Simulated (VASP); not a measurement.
# AgI: band edges, masses and strain, part 5 of 6

Wanted: where the band edges of AgI lie, how heavy the carriers are and how strain moves the gap. The start is a computed cell from the Materials Project.

VASP 6.6.1, plane waves and PAW; the level of theory is named at each step.

So far, least gap on mesh and path (eV): step 3 (bands on a dense mesh, LDA) 0.539; step 5 (bands with spin-orbit coupling, LDA, spin-orbit coupling) 0.288; step 8 (bands on the mesh of the strain series, LDA) 0.539; step 10 (bands of the strained cell, strain hydrostatic -0.5 %, LDA) 0.501.

## Step 12: Bands of the strained cell, strain hydrostatic 0.5 %

Level of this step: LDA; plane waves and PAW (Ag, I) (VASP).

File INCAR:

```
SYSTEM = AgI
PREC = Accurate
ENCUT = 400
EDIFF = 1E-06
NELM = 100
ISMEAR = 0
SIGMA = 0.02
LREAL = .FALSE.
ALGO = Normal
GGA = CA
NBANDS = 21
LASPH = .TRUE.
LORBIT = 11
LWAVE = .FALSE.
LCHARG = .FALSE.
KPAR = 4
ISIF = 2
```

File POSCAR:

```
AgI
1.0
    0.0000000000      3.0999225000      3.0999225000
    3.0999225000      0.0000000000      3.0999225000
    3.0999225000      3.0999225000      0.0000000000
Ag I
1 1
Direct
    0.0000000000      0.0000000000      0.0000000000
    0.5000000000      0.5000000000      0.5000000000
```

File KPOINTS:

```
Automatic mesh
0
Gamma
8 8 8
0 0 0
```

File KPOINTS_OPT:

```
Line mode
16
Line-mode
Reciprocal
  0.00000000   0.00000000   0.00000000 GAMMA
  0.50000000   0.00000000   0.50000000 X

  0.50000000   0.00000000   0.50000000 X
  0.50000000   0.25000000   0.75000000 W

  0.50000000   0.25000000   0.75000000 W
  0.37500000   0.37500000   0.75000000 K

  0.37500000   0.37500000   0.75000000 K
  0.00000000   0.00000000   0.00000000 GAMMA

  0.00000000   0.00000000   0.00000000 GAMMA
  0.50000000   0.50000000   0.50000000 L

  0.50000000   0.50000000   0.50000000 L
  0.62500000   0.25000000   0.62500000 U

  0.62500000   0.25000000   0.62500000 U
  0.50000000   0.25000000   0.75000000 W

  0.50000000   0.25000000   0.75000000 W
  0.50000000   0.50000000   0.50000000 L

  0.50000000   0.50000000   0.50000000 L
  0.37500000   0.37500000   0.75000000 K

  0.62500000   0.25000000   0.62500000 U
  0.50000000   0.00000000   0.50000000 X
```

PAW data sets: Ag and I (LDA family, release 64).

Launch:

```console
$ mpirun -np 4 vasp_std
```

The program printed:

```text
[... set-up lines as in an earlier step ...]
 entering main loop
       N       E                     dE             d eps       ncg     rms          rms(c)
DAV:   1     0.799189949049E+02    0.79919E+02   -0.65099E+03  1250   0.590E+02
DAV:   2    -0.295465339674E+01   -0.82874E+02   -0.76429E+02  1421   0.152E+02
DAV:   3    -0.594392153187E+01   -0.29893E+01   -0.29739E+01  1473   0.286E+01
DAV:   4    -0.598204701521E+01   -0.38125E-01   -0.38121E-01  1533   0.326E+00
[...]
DAV:   9    -0.588300450283E+01    0.52608E-04   -0.84915E-05  1621   0.105E-01    0.413E-02
DAV:  10    -0.588300612295E+01   -0.16201E-05   -0.12048E-05  1358   0.277E-02    0.107E-02
DAV:  11    -0.588300645437E+01   -0.33142E-06   -0.15706E-06  1395   0.724E-03
   1 F= -.58830065E+01 E0= -.58830065E+01  d E =-.878194E-29
 Start KPOINTS_OPT (optional k-point list driver)
k-point batch [1-29\160]
       N       E                     dE             ncg
DAV:   1     0.267335519256E+04   -0.82684E+04     1250
DAV:   2     0.253063180771E+03   -0.24203E+04     1383
DAV:   3     0.167401554174E+03   -0.85662E+02     1452
DAV:   4     0.166313802748E+03   -0.10878E+01     1581
DAV:   5     0.166299595040E+03   -0.14208E-01     1536
DAV:   6     0.166299187205E+03   -0.40784E-03     1497
DAV:   7     0.166299174308E+03   -0.12897E-04     1454
DAV:   8     0.166299173932E+03   -0.37534E-06     1024
[...]
k-point batch [146-160\160]
       N       E                     dE             ncg
DAV:   1     0.845212337817E+04   -0.67353E+04      638
DAV:   2     0.722035473258E+04   -0.12318E+04      710
DAV:   3     0.717837976893E+04   -0.41975E+02      771
DAV:   4     0.717781201156E+04   -0.56776E+00      809
DAV:   5     0.717780288841E+04   -0.91232E-02      841
DAV:   6     0.717780261024E+04   -0.27817E-03      749
DAV:   7     0.717780260081E+04   -0.94309E-05      801
DAV:   8     0.717780260050E+04   -0.30574E-06      567
```

The job ended after 15 s (4 MPI ranks of Intel Xeon 6975P-C (Granite Rapids), shared host; peak memory 0.64 GiB).

From OUTCAR (step 12):

```text
  Total       -2.1091038     -2.1091038     -2.1091038     -0.0000000      0.0000000     -0.0000000
  in kB      -56.7186702    -56.7186702    -56.7186702     -0.0000000      0.0000000     -0.0000000
  external PRESSURE =     -56.7186702 kB  Pullay stress =       0.0000000 kB

 POSITION                                       TOTAL-FORCE (eV/Angst)
 -----------------------------------------------------------------------------------
      0.00000      0.00000      0.00000        -0.000000      0.000000     -0.000000
      3.09992      3.09992      3.09992         0.000000     -0.000000      0.000000
 -----------------------------------------------------------------------------------
    total drift:                               -0.000000      0.000000      0.000000

  FREE ENERGIE OF THE ION-ELECTRON SYSTEM (eV)
  ---------------------------------------------------
  free  energy   TOTEN  =        -5.8830064544 eV

  energy  without entropy=       -5.8830064544  energy(sigma->0) =       -5.88300645

[... 2 parts as in an earlier step ...]

[... 1 further part left out ...]
[key lines of the parts left out:]
E-fermi :   4.2808
```

The electronic bands at the labelled points (eV, zero at the valence-band top; v1 is the highest filled band, c1 the lowest empty one):

```tsv
point	v4	v3	v2	v1	c1	c2	c3	c4
Γ	-3.06	-1.23	-1.23	-1.23	0.74	8.13	8.13	8.13
0.47 of the way	-3.05	-1.78	-1.52	-1.52	2.78	5.63	6.38	7.93
X	-2.79	-2.65	-2.27	-2.27	0.58	5.59	8.93	9.57
0.47 of the way	-2.73	-2.69	-2.29	-1.99	1.43	5.88	7.86	8.29
W	-2.73	-2.46	-2.46	-1.88	2.92	5.81	6.89	6.89
0.47 of the way	-2.81	-2.52	-2.35	-1.60	2.50	5.98	6.83	7.46
K	-2.82	-2.53	-2.33	-1.22	1.97	5.95	7.68	7.79
0.53 of the way	-2.93	-2.29	-1.55	-0.17	3.46	5.28	6.18	6.39
Γ	-3.06	-1.23	-1.23	-1.23	0.74	8.13	8.13	8.13
0.47 of the way	-2.98	-2.47	-0.63	-0.63	2.69	6.03	6.68	6.68
L	-2.87	-2.55	0.00	0.00	3.29	5.30	5.30	5.59
0.47 of the way	-2.86	-2.56	-1.03	-0.40	3.39	4.63	6.05	7.16
U	-2.82	-2.53	-2.33	-1.22	1.97	5.95	7.68	7.79
0.47 of the way	-2.81	-2.52	-2.34	-1.53	2.40	5.98	6.93	7.53
W	-2.73	-2.46	-2.46	-1.88	2.92	5.81	6.89	6.89
0.47 of the way	-2.85	-2.56	-1.42	-0.80	3.35	4.69	6.66	7.19
L	-2.87	-2.55	0.00	0.00	3.29	5.30	5.30	5.59
0.47 of the way	-2.86	-2.56	-1.03	-0.40	3.39	4.63	6.05	7.16
K	-2.82	-2.53	-2.33	-1.22	1.97	5.95	7.68	7.79
jump to U	-2.82	-2.53	-2.33	-1.22	1.97	5.95	7.68	7.79
0.47 of the way	-2.80	-2.71	-2.31	-1.84	1.10	5.76	8.52	8.82
X	-2.79	-2.65	-2.27	-2.27	0.58	5.59	8.93	9.57
```

Of the projections kept (Ag, I), the largest for each band there; the rest of the weight can lie on other orbitals:

```tsv
point	v4	v3	v2	v1	c1	c2	c3	c4
Γ	Ag 1.00	I 0.96	I 0.96	I 0.96	Ag 0.65	I 0.63	I 0.63	I 0.63
X	Ag 1.00	Ag 0.97	I 0.92	I 0.92	Ag 0.87	Ag 0.57	I 0.77	Ag 0.60
W	Ag 0.98	Ag 0.74	Ag 0.74	Ag 0.76	Ag 0.57	Ag 0.70	I 0.77	I 0.77
K	Ag 1.00	Ag 0.87	Ag 0.84	I 0.53	Ag 0.72	I 0.64	Ag 0.56	I 0.81
Γ	Ag 1.00	I 0.96	I 0.96	I 0.96	Ag 0.65	I 0.63	I 0.63	I 0.63
L	Ag 1.00	Ag 0.94	I 0.58	I 0.58	Ag 0.51	Ag 0.67	Ag 0.67	Ag 0.60
```

Between step 8 and this run (strain hydrostatic 0.5 %) the value for the least gap on mesh and path moves from 0.539 eV to 0.576 eV.

## Step 13: Strained cell, atoms relaxed, strain along x -0.5 %

Changes to INCAR since step 12:

```diff
@@ -10,3 +10,3 @@
 GGA = CA
-NBANDS = 21
+NBANDS = 15
 LASPH = .TRUE.
@@ -16,2 +16,5 @@
 KPAR = 4
+IBRION = 2
+NSW = 30
 ISIF = 2
+EDIFFG = -0.003
```

File POSCAR:

```
AgI
1.0
    0.0000000000      3.0845000000      3.0845000000
    3.0690775000      0.0000000000      3.0845000000
    3.0690775000      3.0845000000      0.0000000000
Ag I
1 1
Direct
    0.0000000000      0.0000000000      0.0000000000
    0.5000000000      0.5000000000      0.5000000000
```

KPOINTS is that of step 12.

Launch:

```console
$ mpirun -np 4 vasp_std
```

The program printed:

```text
[... set-up lines as in an earlier step ...]
 entering main loop
       N       E                     dE             d eps       ncg     rms          rms(c)
DAV:   1     0.756059781386E+02    0.75606E+02   -0.68249E+03  1850   0.826E+02
DAV:   2    -0.341070545085E+01   -0.79017E+02   -0.73719E+02  2155   0.183E+02
DAV:   3    -0.598754385362E+01   -0.25768E+01   -0.25710E+01  2176   0.344E+01
DAV:   4    -0.602235101678E+01   -0.34807E-01   -0.34806E-01  2685   0.392E+00
[...]
DAV:  10    -0.592190997266E+01   -0.23895E-05   -0.14554E-05  2078   0.396E-02    0.162E-02
DAV:  11    -0.592191125182E+01   -0.12792E-05   -0.31560E-06  2218   0.104E-02    0.653E-03
DAV:  12    -0.592191109890E+01    0.15292E-06   -0.35144E-07  1221   0.436E-03
   1 F= -.59219111E+01 E0= -.59219111E+01  d E =-.592191E+01
[...]
reached required accuracy - stopping structural energy minimisation
```

Elapsed: 4 s, on 4 MPI ranks; peak memory 0.6 GiB.

From OUTCAR (step 13):

```text
  Total       -1.8853044     -1.9002606     -1.9002606      0.0000000      0.0000000      0.0000000
  in kB      -51.7231153    -52.1334353    -52.1334353      0.0000000      0.0000000      0.0000000
  external PRESSURE =     -51.9966620 kB  Pullay stress =       0.0000000 kB

 POSITION                                       TOTAL-FORCE (eV/Angst)
 -----------------------------------------------------------------------------------
      0.00000      0.00000      0.00000         0.000000     -0.000000     -0.000000
      3.06908      3.08450      3.08450         0.000000      0.000000      0.000000
 -----------------------------------------------------------------------------------
    total drift:                                0.000000      0.000000      0.000000

  FREE ENERGIE OF THE ION-ELECTRON SYSTEM (eV)
  ---------------------------------------------------
  free  energy   TOTEN  =        -5.9219110989 eV

  energy  without entropy=       -5.9219110989  energy(sigma->0) =       -5.92191110

[... 1 part as in an earlier step ...]

[... 3 further parts left out ...]
[key lines of the parts left out:]
E-fermi :   4.5361
```

The run keeps the 16 symmetry operations of its start, so it cannot find a distortion of lower symmetry.

The forces vanish from the start, and no atom moves.

## Step 14: Bands of the strained cell, strain along x -0.5 %

Changes to INCAR since step 13:

```diff
@@ -10,3 +10,3 @@
 GGA = CA
-NBANDS = 15
+NBANDS = 21
 LASPH = .TRUE.
@@ -16,5 +16,2 @@
 KPAR = 4
-IBRION = 2
-NSW = 30
 ISIF = 2
-EDIFFG = -0.003
```

POSCAR is that of step 13.

KPOINTS is that of step 13.

File KPOINTS_OPT:

```
Line mode
16
Line-mode
Reciprocal
  0.00000000   0.00000000   0.00000000 GAMMA
  0.50000000   0.00000000   0.50000000 X

  0.50000000   0.00000000   0.50000000 X
  0.75251888   0.25251888   0.50000000 Y

  0.75251888   0.25251888   0.50000000 Y
  0.75251888   0.37625944   0.37625944 S

  0.75251888   0.37625944   0.37625944 S
  0.00000000   0.00000000   0.00000000 GAMMA

  0.00000000   0.00000000   0.00000000 GAMMA
  0.00000000  -0.50000000  -0.50000000 Z

  0.00000000  -0.50000000  -0.50000000 Z
  0.24748112  -0.37625944  -0.37625944 S1

  0.24748112  -0.37625944  -0.37625944 S1
  0.50000000   0.00000000   0.00000000 N

  0.50000000   0.00000000   0.00000000 N
  0.50000000  -0.25000000   0.25000000 P

  0.50000000  -0.25000000   0.25000000 P
  0.24748112  -0.50000000  -0.25251888 Y1

  0.24748112  -0.50000000  -0.25251888 Y1
  0.00000000  -0.50000000  -0.50000000 Z

  0.50000000   0.00000000   0.50000000 X
  0.50000000  -0.25000000   0.25000000 P
```

Launch:

```console
$ mpirun -np 4 vasp_std
```

The program printed:

```text
[... set-up lines as in an earlier step ...]
 entering main loop
       N       E                     dE             d eps       ncg     rms          rms(c)
DAV:   1     0.782568990348E+02    0.78257E+02   -0.65238E+03  2542   0.591E+02
DAV:   2    -0.293155346152E+01   -0.81188E+02   -0.75082E+02  2877   0.150E+02
DAV:   3    -0.598306229180E+01   -0.30515E+01   -0.30322E+01  2980   0.287E+01
DAV:   4    -0.602183011875E+01   -0.38768E-01   -0.38762E-01  3100   0.329E+00
[...]
DAV:   9    -0.592190942545E+01    0.51348E-04   -0.81555E-05  3352   0.102E-01    0.403E-02
DAV:  10    -0.592191077580E+01   -0.13503E-05   -0.10780E-05  2873   0.257E-02    0.108E-02
DAV:  11    -0.592191114673E+01   -0.37093E-06   -0.14610E-06  2846   0.674E-03
   1 F= -.59219111E+01 E0= -.59219111E+01  d E =-.146375E-11
 Start KPOINTS_OPT (optional k-point list driver)
k-point batch [1-59\176]
       N       E                     dE             ncg
DAV:   1     0.540579215190E+04   -0.19994E+05     2598
DAV:   2     0.656963470731E+03   -0.47488E+04     2818
DAV:   3     0.488572821513E+03   -0.16839E+03     3063
DAV:   4     0.486425948357E+03   -0.21469E+01     3121
DAV:   5     0.486389932187E+03   -0.36016E-01     3199
DAV:   6     0.486388833974E+03   -0.10982E-02     3013
DAV:   7     0.486388798287E+03   -0.35687E-04     3042
DAV:   8     0.486388797217E+03   -0.10705E-05     2096
DAV:   9     0.486388797098E+03   -0.11901E-06     1989
[...]
k-point batch [119-176\176]
       N       E                     dE             ncg
DAV:   1     0.559535135060E+04   -0.26010E+05     2556
DAV:   2     0.964023483544E+03   -0.46313E+04     2757
DAV:   3     0.808999724136E+03   -0.15502E+03     3081
DAV:   4     0.806977390441E+03   -0.20223E+01     3007
DAV:   5     0.806945531741E+03   -0.31859E-01     3189
DAV:   6     0.806944534506E+03   -0.99723E-03     2939
DAV:   7     0.806944503609E+03   -0.30897E-04     3011
DAV:   8     0.806944502652E+03   -0.95676E-06     2072
```

Wall time 14 s (4 MPI ranks); peak memory 0.75 GiB.

Parts of OUTCAR (step 14):

```text
  Total       -1.8815707     -1.8964919     -1.8964919     -0.0000000      0.0000000     -0.0000000
  in kB      -51.6206812    -52.0300419    -52.0300419     -0.0000000      0.0000000     -0.0000000
  external PRESSURE =     -51.8935883 kB  Pullay stress =       0.0000000 kB

 POSITION                                       TOTAL-FORCE (eV/Angst)
 -----------------------------------------------------------------------------------
      0.00000      0.00000      0.00000         0.000000      0.000000      0.000000
      3.06908      3.08450      3.08450         0.000000      0.000000      0.000000
 -----------------------------------------------------------------------------------
    total drift:                                0.000000      0.000000      0.000000

  FREE ENERGIE OF THE ION-ELECTRON SYSTEM (eV)
  ---------------------------------------------------
  free  energy   TOTEN  =        -5.9219111467 eV

  energy  without entropy=       -5.9219111467  energy(sigma->0) =       -5.92191115

[... 1 part as in an earlier step ...]

[... 2 further parts left out ...]
[key lines of the parts left out:]
E-fermi :   4.4825
```

Electronic bands along the path, in eV, zero at the valence-band top; v1 is the highest filled band, c1 the lowest empty one:

```tsv
point	v4	v3	v2	v1	c1	c2	c3	c4
Γ	-3.15	-1.31	-1.29	-1.29	0.74	8.10	8.10	8.12
0.53 of the way	-3.14	-1.90	-1.71	-1.69	2.45	5.99	6.14	8.07
X	-2.87	-2.71	-2.38	-2.35	0.52	5.54	9.00	9.59
0.47 of the way	-2.80	-2.78	-2.40	-2.06	1.41	5.85	7.83	8.31
Y	-2.80	-2.56	-2.54	-1.96	2.91	5.78	6.83	6.92
0.47 of the way	-2.89	-2.61	-2.43	-1.69	2.43	5.97	6.81	7.51
S	-2.91	-2.62	-2.41	-1.31	1.90	5.91	7.72	7.86
0.53 of the way	-3.01	-2.36	-1.64	-0.20	3.50	5.22	6.13	6.38
Γ	-3.15	-1.31	-1.29	-1.29	0.74	8.10	8.10	8.12
0.53 of the way	-3.13	-1.90	-1.69	-1.69	2.50	6.02	6.13	8.06
Z	-2.87	-2.71	-2.38	-2.38	0.50	5.52	9.05	9.62
0.47 of the way	-2.88	-2.82	-2.39	-2.02	0.92	5.65	8.70	9.01
S1	-2.91	-2.62	-2.41	-1.31	1.90	5.91	7.72	7.86
0.47 of the way	-2.94	-2.64	-1.30	-0.56	3.12	4.88	6.22	7.29
N	-2.95	-2.62	-0.03	0.00	3.22	5.23	5.26	5.67
0.47 of the way	-2.94	-2.64	-1.26	-0.66	3.53	4.45	6.37	7.20
P	-2.81	-2.53	-2.53	-1.96	2.98	5.81	6.87	6.87
0.47 of the way	-2.91	-2.61	-2.41	-1.27	1.97	5.94	7.67	7.79
Y1	-2.80	-2.56	-2.54	-1.96	2.91	5.78	6.83	6.92
0.53 of the way	-2.80	-2.78	-2.40	-2.08	1.36	5.81	7.91	8.37
Z	-2.87	-2.71	-2.38	-2.38	0.50	5.52	9.05	9.62
jump to X	-2.87	-2.71	-2.38	-2.35	0.52	5.54	9.00	9.59
0.47 of the way	-2.80	-2.77	-2.37	-2.07	1.41	5.83	7.95	8.33
P	-2.81	-2.53	-2.53	-1.96	2.98	5.81	6.87	6.87
```

Of the projections kept (Ag, I), the largest for each band there; the rest of the weight can lie on other orbitals:

```tsv
point	v4	v3	v2	v1	c1	c2	c3	c4
Γ	Ag 1.00	I 0.96	I 0.96	I 0.96	Ag 0.64	I 0.62	I 0.62	I 0.63
X	Ag 1.00	Ag 0.97	I 0.91	I 0.92	Ag 0.87	Ag 0.57	I 0.78	Ag 0.60
Y	Ag 0.97	Ag 0.76	Ag 0.75	Ag 0.77	Ag 0.57	Ag 0.70	I 0.77	I 0.77
S	Ag 1.00	Ag 0.88	Ag 0.85	I 0.53	Ag 0.72	I 0.64	Ag 0.56	I 0.82
Γ	Ag 1.00	I 0.96	I 0.96	I 0.96	Ag 0.64	I 0.62	I 0.62	I 0.63
Z	Ag 1.00	Ag 0.97	I 0.91	I 0.91	Ag 0.87	Ag 0.57	I 0.78	Ag 0.59
```

Between step 8 and this run (strain along x -0.5 %) the value for the least gap on mesh and path moves from 0.539 eV to 0.503 eV.

## Step 15: Strained cell, atoms relaxed, strain along x 0.5 %

Changes to INCAR since step 14:

```diff
@@ -10,3 +10,3 @@
 GGA = CA
-NBANDS = 21
+NBANDS = 15
 LASPH = .TRUE.
@@ -16,2 +16,5 @@
 KPAR = 4
+IBRION = 2
+NSW = 30
 ISIF = 2
+EDIFFG = -0.003
```

File POSCAR:

```
AgI
1.0
    0.0000000000      3.0845000000      3.0845000000
    3.0999225000      0.0000000000      3.0845000000
    3.0999225000      3.0845000000      0.0000000000
Ag I
1 1
Direct
    0.0000000000      0.0000000000      0.0000000000
    0.5000000000      0.5000000000      0.5000000000
```

KPOINTS is that of step 14.

Launch:

```console
$ mpirun -np 4 vasp_std
```

The program printed:

```text
[... set-up lines as in an earlier step ...]
 entering main loop
       N       E                     dE             d eps       ncg     rms          rms(c)
DAV:   1     0.754108359888E+02    0.75411E+02   -0.68711E+03  1874   0.826E+02
DAV:   2    -0.348806635675E+01   -0.78899E+02   -0.73663E+02  2155   0.183E+02
DAV:   3    -0.597055094037E+01   -0.24825E+01   -0.24780E+01  2169   0.342E+01
DAV:   4    -0.600277903492E+01   -0.32228E-01   -0.32227E-01  2635   0.385E+00
[...]
DAV:  10    -0.590295008238E+01   -0.24775E-05   -0.15282E-05  2127   0.409E-02    0.163E-02
DAV:  11    -0.590295138768E+01   -0.13053E-05   -0.32177E-06  2176   0.105E-02    0.656E-03
DAV:  12    -0.590295123023E+01    0.15745E-06   -0.35300E-07  1235   0.440E-03
   1 F= -.59029512E+01 E0= -.59029512E+01  d E =-.590295E+01
[...]
reached required accuracy - stopping structural energy minimisation
```

It took 4.4 s on 4 MPI ranks; peak memory 0.63 GiB.

Parts of OUTCAR (step 15):

```text
  Total       -2.0132209     -2.0029303     -2.0029303      0.0000000      0.0000000     -0.0000000
  in kB      -54.6829121    -54.4033997    -54.4033997      0.0000000      0.0000000     -0.0000000
  external PRESSURE =     -54.4965705 kB  Pullay stress =       0.0000000 kB

 POSITION                                       TOTAL-FORCE (eV/Angst)
 -----------------------------------------------------------------------------------
      0.00000      0.00000      0.00000         0.000000     -0.000000      0.000000
      3.09992      3.08450      3.08450         0.000000      0.000000     -0.000000
 -----------------------------------------------------------------------------------
    total drift:                                0.000000      0.000000      0.000000

  FREE ENERGIE OF THE ION-ELECTRON SYSTEM (eV)
  ---------------------------------------------------
  free  energy   TOTEN  =        -5.9029512302 eV

  energy  without entropy=       -5.9029512302  energy(sigma->0) =       -5.90295123

[... 2 parts as in an earlier step ...]

[... 2 further parts left out ...]
[key lines of the parts left out:]
E-fermi :   4.4304
```

The forces vanish from the start, and no atom moves.

(Continued in part 6 of 6.)

[Lines on the potential files, build, host, timing and source positions are cut from VASP's logs without a mark.]

[Logs are printed without paths, hosts, clocks, repeated set-up lines and the standing remarks that a program may print on its own settings, such as how far it seeks lower states.]

[Hosts, paths, dates, database ids (printed as entryN), source tags and the programs' standing remarks are cut or masked in the printed files.]

[In band tables of VASP the shares of atoms and orbitals are scaled to a sum of 1 inside the atoms' spheres.]
